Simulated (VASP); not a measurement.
# TaRu (P4/mmm) in VASP: notebook

The runs below take TaRu through single point, with PBEsol.

Program: VASP 6.6.1. These are calculated values, not measurements. Logs are shortened: lines on timing, memory, paths and dates and some standing lists are left out, and cuts for length are marked.

**1. The cell of the first run**

It takes space group P4/mmm (No. 123, tetragonal). Conventional cell: a = 3.195 Å, b = 3.195 Å, c = 3.579 Å, α = 90.00°, β = 90.00°, γ = 90.00°. Ta (site symmetry 4/mmm) has 8 Ru at 2.88 Å and 6 Ta at 3.19 to 3.58 Å within 3.8 Å. Within 3.8 Å of Ru (site symmetry 4/mmm) lie 8 Ta at 2.88 Å and 6 Ru at 3.19 to 3.58 Å.

**2. Single point, PBEsol, collinear spin, ferromagnetic start (18.27 Å³/atom)**

Input file INCAR:

```
SYSTEM = TaRu
ALGO = Fast ; EDIFF = 1E-6
ENCUT = 520 ; GGA = PS
ISIF = 2 ; ISMEAR = 0
ISPIN = 2 ; LASPH = .TRUE.
LCHARG = .TRUE. ; LELF = .TRUE.
LMAXMIX = 4 ; LORBIT = 11
LREAL = .FALSE. ; LVHAR = .TRUE.
LWAVE = .FALSE. ; MAGMOM = 0 1.2
NBANDS = 24 ; NELM = 150
NUPDOWN = 1.2 ; PREC = Accurate
SIGMA = 0.15
```

Input file KPOINTS:

```
k-points
0
G
  16 16 14
  0 0 0
```

Input file POSCAR:

```
TaRu
1.0
    3.1949787186      0.0000000000      0.0000000000
    0.0000000000      3.1949787186      0.0000000000
    0.0000000000      0.0000000000      3.5793884471
Ta Ru
1 1
Direct
    0.5000000000      0.5000000000      0.5000000000
    0.0000000000      0.0000000000      0.0000000000
```

Potentials or basis: VASP PAW PBE potentials, release 64 (Ta_pv, Ru_pv).

Started as:

```console
cat potpaw_PBE.64/Ta_pv/POTCAR potpaw_PBE.64/Ru_pv/POTCAR > POTCAR
mpirun -np 1 vasp_std > vasp.out
```

OUTCAR:

```text
SYSTEM = TaRu
   EDIFF = 1E-6
   ENCUT = 520
   GGA = PS
   ISIF = 2
   ISMEAR = 0
   ISPIN = 2
   LASPH = .TRUE.
   LORBIT = 11
   LREAL = .FALSE.
   NELM = 150
   NUPDOWN = 1.2
   PREC = Accurate

 ion  position               nearest neighbor table
   1  0.500  0.500  0.500-   2 2.88   2 2.88   2 2.88   2 2.88   2 2.88   2 2.88   2 2.88   2 2.88

   2  0.000  0.000  0.000-   1 2.88   1 2.88   1 2.88   1 2.88   1 2.88   1 2.88   1 2.88   1 2.88

  LATTYP: Found a simple tetragonal cell.
 ALAT       =     3.1949787186
 C/A-ratio  =     1.1203168354

  Lattice vectors:

 A1 = (   3.1949787186,   0.0000000000,   0.0000000000)
 A2 = (   0.0000000000,   3.1949787186,   0.0000000000)
 A3 = (   0.0000000000,   0.0000000000,   3.5793884471)

Analysis of symmetry for initial positions (statically):
=====================================================================
 Subroutine PRICEL returns:
 Original cell was already a primitive cell.

 Routine SETGRP: Setting up the symmetry group for a
 simple tetragonal supercell.

 Subroutine GETGRP returns: Found 16 space group operations
 (whereof 16 operations were pure point group operations)
 out of a pool of 16 trial point group operations.

The static configuration has the point symmetry D_4h.

Analysis of symmetry for dynamics (positions and initial velocities):
=====================================================================
 Subroutine PRICEL returns:
 Original cell was already a primitive cell.

 Routine SETGRP: Setting up the symmetry group for a
 simple tetragonal supercell.

 Subroutine GETGRP returns: Found 16 space group operations
 (whereof 16 operations were pure point group operations)
 out of a pool of 16 trial point group operations.

The dynamic configuration has the point symmetry D_4h.

Analysis of structural, dynamic, and magnetic symmetry:
=====================================================================
 Subroutine PRICEL returns:
 Original cell was already a primitive cell.

 Routine SETGRP: Setting up the symmetry group for a
 simple tetragonal supercell.

 Subroutine GETGRP returns: Found 16 space group operations
 (whereof 16 operations were pure point group operations)
 out of a pool of 16 trial point group operations.

The overall configuration has the point symmetry D_4h.

 Subroutine INISYM returns: Found 16 space group operations
 (whereof 16 operations are pure point group operations),
 and found     1 'primitive' translations

----------------------------------------------------------------------------------------

                                     Primitive cell

  volume of cell :      36.5380

  direct lattice vectors                    reciprocal lattice vectors
     3.194978719  0.000000000  0.000000000     0.312991130  0.000000000  0.000000000
     0.000000000  3.194978719  0.000000000     0.000000000  0.312991130  0.000000000
     0.000000000  0.000000000  3.579388447     0.000000000  0.000000000  0.279377334

  length of vectors
     3.194978719  3.194978719  3.579388447     0.312991130  0.312991130  0.279377334

  position of ions in fractional coordinates (direct lattice)
     0.500000000  0.500000000  0.500000000
     0.000000000  0.000000000  0.000000000

  ion indices of the primitive-cell ions
   primitive index   ion index
                 1           1
                 2           2

----------------------------------------------------------------------------------------

 KPOINTS: k-points

Automatic generation of k-mesh.
 Grid dimensions read from file:
 generate k-points for:   16   16   14

 Generating k-lattice:

  Cartesian coordinates                     Fractional coordinates (reciprocal lattice)
     0.019561946  0.000000000  0.000000000     0.062500000  0.000000000  0.000000000
     0.000000000  0.019561946  0.000000000     0.000000000  0.062500000  0.000000000
     0.000000000  0.000000000  0.019955524     0.000000000  0.000000000  0.071428571

  Length of vectors
     0.019561946  0.019561946  0.019955524

  Shift w.r.t. Gamma in fractional coordinates (k-lattice)
     0.000000000  0.000000000  0.000000000

 Subroutine IBZKPT returns following result:
 ===========================================

 Found    360 irreducible k-points:

 Following reciprocal coordinates:
            Coordinates               Weight
  0.000000  0.000000  0.000000      1.000000
  0.062500  0.000000  0.000000      4.000000
  0.125000  0.000000  0.000000      4.000000
  0.187500  0.000000  0.000000      4.000000
  0.250000  0.000000  0.000000      4.000000
  0.312500  0.000000  0.000000      4.000000
[... 16 lines left out ...]
  0.437500  0.125000  0.000000      8.000000
  0.500000  0.125000  0.000000      4.000000
 [... further k-points ...]
   k-points           NKPTS =    360   k-points in BZ     NKDIM =    360   number of bands    NBANDS=     24
   number of dos      NEDOS =    301   number of ions     NIONS =      2
   total plane-waves  NPLWV =  16128
   dimension x,y,z NGX =    24 NGY =   24 NGZ =   28
   dimension x,y,z NGXF=    48 NGYF=   48 NGZF=   56
   ions per type =               1   1
   NGX,Y,Z   is equivalent  to a cutoff of  12.49, 12.49, 13.00 a.u.
   NGXF,Y,Z  is equivalent  to a cutoff of  24.98, 24.98, 26.01 a.u.
 SYSTEM =  TaRu
   PREC   = accura    normal or accurate (medium, high low for compatibility)
   ISTART =      0    job   : 0-new  1-cont  2-samecut
   ICHARG =      2    charge: 1-file 2-atom 10-const
   ISPIN  =      2    spin polarized calculation?
   LNONCOLLINEAR =      F non collinear calculations
   LSORBIT =      F    spin-orbit coupling
   LASPH  =      T    aspherical Exc in radial PAW
   ENCUT  =  520.0 eV  38.22 Ry    6.18 a.u.   5.94  5.94  6.66*2*pi/ulx,y,z
   NELM   =    150;   NELMIN=  2; NELMDL= -5     # of ELM steps
   EDIFF  = 0.1E-05   stopping-criterion for ELM
   LREAL  =      F    real-space projection
   EDIFFG = 0.1E-04   stopping-criterion for IOM
   NSW    =      0    number of steps for IOM
   IBRION =     -1    ionic relax: 0-MD 1-quasi-New 2-CG
   NFREE  =      0    steps in history (QN), initial steepest desc. (CG)
   ISIF   =      2    stress and relaxation
   ISYM   =      2    0-nonsym 1-usesym 2-fastsym
   POTIM  = 0.5000    time-step for ionic-motion
   TEBEG  =    0.0;   TEEND  =   0.0 temperature during run
   PSTRESS=    0.0 pullay stress
   NELECT =      25.0000    total number of electrons
   NUPDOWN=       1.2000    fix difference up-down
   EMIN   =  10.00;   EMAX   =-10.00  energy-range for DOS
   EFERMI =   0.00;   METHOD = LEGACY
   ISMEAR =     0;   SIGMA  =   0.15  broadening in eV -4-tet -1-fermi 0-gaus
   EFERMI_NEDOS =   21; number of points for ismear=-14 and -15
   IALGO  =     68    algorithm
   IMIX   =      4    mixing-type and parameters
     AMIX     =   0.40;   BMIX     =  1.00
     AMIX_MAG =   1.60;   BMIX_MAG =  1.00
  volume/ion in A,a.u.               =      18.27       123.29
  Fermi-wavevector in a.u.,A,eV,Ry     =   1.442580  2.726081 28.314229  2.081037
  Thomas-Fermi vector in A             =   2.561084
   LORBIT       =     11    0 simple, 1 ext, 2 COOP (PROOUT), +10 PAW based schemes
   GGA     = PS    functional components
   LHFCALC =     F    Hartree Fock is set to
   AEXX    =    0.0000 exact exchange contribution
   IVDW    =     0    specifies the selected vdW correction
   LEPSILON=     F    determine dielectric tensor
   LRPA    =     F    only Hartree local field effects (RPA)
 spin polarized calculation
 RMM-DIIS sequential band-by-band and
 Gauss-broadening in eV      SIGMA  =   0.15
  energy-cutoff  :      520.00
  volume of cell :       36.54
 maximum number of plane-waves:      1008
 NGX is ok and might be reduce to    24
   NGX = 11   NGY = 11   NGZ = 13

 number of electron      24.9999999 magnetization       1.2000000

 Free energy of the ion-electron system (eV)
  ---------------------------------------------------
  ext. energy  EPLUGINS =         0.00000000
  ---------------------------------------------------
  free energy    TOTEN  =       -22.46106226 eV

  energy without entropy =      -22.43950490  energy(sigma->0) =      -22.45028358

 E-fermi :   6.7043     XC(G=0): -12.5949

 val. band max:        7.6541512728   @ k =   0.5000   0.0000   0.5000
 cond. band min:       6.7137931498   @ k =   0.5000   0.3750   0.2143
 fundamental gap:     -0.9403581230
 Fermi energy:         7.6544431204

 spin component 1

 k-point     1 :       0.0000    0.0000    0.0000
  band No.  band energies     occupation
      1     -35.5367      1.00000
      2     -35.4266      1.00000
      3     -35.4266      1.00000
      4     -27.7309      1.00000
      5     -27.6141      1.00000
      6     -27.6141      1.00000
[... 16 lines left out ...]
     23      21.2428      0.00000
     24      23.0936      0.00000
[... 598 lines left out ...]
      2     -35.5160      1.00000
      3     -35.4302      1.00000
      4     -27.8913      1.00000
      5     -27.7177      1.00000
      6     -27.6369      1.00000
[... 16 lines left out ...]
     23      21.4113      0.00000
     24      22.7883      0.00000

 [... further k-points ...]

 spin component 2

 k-point     1 :       0.0000    0.0000    0.0000
  band No.  band energies     occupation
      1     -35.0374      1.00000
      2     -35.0042      1.00000
      3     -35.0042      1.00000
      4     -27.5178      1.00000
      5     -27.3761      1.00000
      6     -27.3761      1.00000
[... 16 lines left out ...]
     23      21.5246      0.00000
     24      23.3211      0.00000
[... 598 lines left out ...]
      2     -35.0210      1.00000
      3     -35.0076      1.00000
      4     -27.6472      1.00000
      5     -27.5054      1.00000
      6     -27.3982      1.00000
[... 16 lines left out ...]
     23      21.6917      0.00000
     24      23.1052      0.00000

 [... further k-points ...]

------------------------ aborting loop because EDIFF is reached ----------------------------------------

  FORCE on cell =-STRESS in cart. coord.  units (eV):
  Direction    XX          YY          ZZ          XY          YZ          ZX
  --------------------------------------------------------------------------------------
  -------------------------------------------------------------------------------------
  Total       -6.7080949     -6.7080949     -6.9473985      0.0000000      0.0000000      0.0000000
  in kB     -294.1473986   -294.1473986   -304.6407660      0.0000000      0.0000000      0.0000000
  external PRESSURE =    -297.6451877 kB  Pullay stress =       0.0000000 kB

 VOLUME and BASIS-vectors are now :
 -----------------------------------------------------------------------------
  energy-cutoff  :      520.00
  volume of cell :       36.54
      direct lattice vectors                 reciprocal lattice vectors
     3.194978719  0.000000000  0.000000000     0.312991130  0.000000000  0.000000000
     0.000000000  3.194978719  0.000000000     0.000000000  0.312991130  0.000000000
     0.000000000  0.000000000  3.579388447     0.000000000  0.000000000  0.279377334

 POSITION                                       TOTAL-FORCE (eV/Angst)
 -----------------------------------------------------------------------------------
      1.59749      1.59749      1.78969         0.000000      0.000000      0.000000
      0.00000      0.00000      0.00000         0.000000      0.000000      0.000000
 -----------------------------------------------------------------------------------
    total drift:                                0.000000      0.000000     -0.000000

  FREE ENERGIE OF THE ION-ELECTRON SYSTEM (eV)
  ---------------------------------------------------
  free  energy   TOTEN  =       -22.4610622580 eV

  energy  without entropy=      -22.4395049023  energy(sigma->0) =      -22.45028358

 total charge

# of ion       s       p       d       tot
------------------------------------------
    1        0.345   6.154   2.103   8.602
    2        0.348   6.210   5.934  12.492
--------------------------------------------------
tot          0.693  12.364   8.037  21.094

 magnetization (x)

# of ion       s       p       d       tot
------------------------------------------
    1        0.006   0.015   0.355   0.376
    2        0.013   0.027   0.564   0.604
--------------------------------------------------
tot          0.020   0.042   0.919   0.980
```

Run time: 5.4 min. Hardware: 1 thread of Intel Xeon 8259CL, shared host; peak memory 0.54 GiB.

Results:

* Free energy: -22.4611 eV
* Pressure: -29.8 GPa
* Net moment: 1.20 μB per cell
* Site moments: Ta +0.38; Ru +0.60 μB
* Valence electrons inside the program's atomic spheres: Ta 8.60; Ru 12.49

Caveat: the cell stands under tension; the PAW data sets were made with another functional, which shifts forces and pressure a little; spin-orbit coupling is left out, which moves the levels of the heavy elements; the total moment is fixed, so each spin has its own Fermi level and the state may be an excited one.

**3. Single point, PBEsol, collinear spin, ferromagnetic start (18.27 Å³/atom)**

Input file INCAR:

```
PREC = Accurate
ENCUT = 520
EDIFF = 1E-7
ISMEAR = 0
SIGMA = 0.15
LREAL = F
LASPH = T
NELM = 150
ALGO = Normal
ISIF = 2
LWAVE = F
LCHARG = T
ISPIN = 2
MAGMOM = 0 1.35
LORBIT = 11
NUPDOWN = 1.35
LMAXMIX = 4
GGA = PS
LELF = T
LVHAR = T
NBANDS = 24
```

Input file KPOINTS:

```
regular mesh
0
Gamma
  16 16 14
```

POSCAR is that of step 2.

Potentials or basis: VASP PAW PBE potentials, release 64 (Ta_pv, Ru_pv).

Started as:

```console
cat potpaw_PBE.64/Ta_pv/POTCAR potpaw_PBE.64/Ru_pv/POTCAR > POTCAR
mpirun -np 1 vasp_std > vasp.out
```

Run time: 8.6 min. Hardware: 1 thread of Intel Xeon 8259CL, shared host; peak memory 0.54 GiB.

Results (log left out):

| Quantity | Value |
| --- | --- |
| Free energy | -22.3833 eV |
| Pressure | -29.2 GPa |
| Net moment | 1.35 μB per cell |
| Site moments | Ta +0.41; Ru +0.69 μB |
| Valence electrons inside the program's atomic spheres | Ta 8.61; Ru 12.49 |

Stress tensor (GPa, compression positive):
```
-29.18   0.00   0.00
  0.00 -29.18   0.00
  0.00   0.00 -29.27
```

Caveat: the cell stands under tension; the PAW data sets were made with another functional, which shifts forces and pressure a little; spin-orbit coupling is left out, which moves the levels of the heavy elements; the total moment is fixed, so each spin has its own Fermi level and the state may be an excited one.

(Part 1 of 2 ends here.)
